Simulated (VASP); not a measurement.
The system is SrC2.

```xyz
3
Lattice="-2.0572 2.0572 3.3830 2.0572 -2.0572 3.3830 2.0572 2.0572 -3.3830" Properties=species:S:1:pos:R:3 pbc="T T T"
Sr    0.0000    0.0000    0.0000
C     0.0000    0.0000    2.7876
C     0.0000    0.0000    3.9784
```

| Quantity | Value |
| --- | --- |
| Program | VASP 6.6.1 |
| Task | relaxation of cell and atoms |
| Functional | PBE |
| Potentials or basis | VASP PAW PBE potentials, release 64 (Sr_sv, C) |
| Cutoff | 600 eV |
| k mesh | 6 × 6 × 6 |
| Occupations | gaussian, width 0.1 eV |
| Spin | no spin polarisation |

At the start: pressure 7.3 GPa; volume 19.09 Å³/atom.

Problem. Where does the relaxation end?

Solution. Over 10 steps the energy falls by 74.5 meV/atom and the volume is 19.27 Å³/atom (+0.9 %); space group I4/mmm (No. 139, to 0.05 Å).

Step by step:
```csv
step,energy change (eV),largest force (eV/Å),pressure (GPa),volume (Å³)
1,0.0000,6.7201,7.31,57.27
2,5.8465,5.6576,-13.53,64.48
3,2.4644,9.3977,-13.67,60.84
4,0.3202,6.8429,-8.29,58.69
5,-0.1188,3.5505,-3.84,57.96
6,-0.1939,1.9956,-1.91,57.72
7,-0.2227,0.2338,0.19,57.48
8,-0.2229,0.0575,0.40,57.46
9,-0.2229,0.0254,0.43,57.46
10,-0.2236,0.0259,0.11,57.80
```

Final structure:
```
Sr C
1.0
    -2.06061    2.06061    3.40293
     2.06061   -2.06061    3.40293
     2.06061    2.06061   -3.40293
Sr C
1 2
Direct
  0.00000 0.00000 0.00000
  0.40723 0.40723 0.00000
  0.59277 0.59277 0.00000
```

Time and hardware: the PBE cell relaxation behind this (3 atoms in its input) took 2.5 min of wall time on one MPI rank of AMD EPYC 9R45 (Zen 5). The command was `mpirun -np 1 vasp_std > vasp.out`. The host was shared with other jobs.
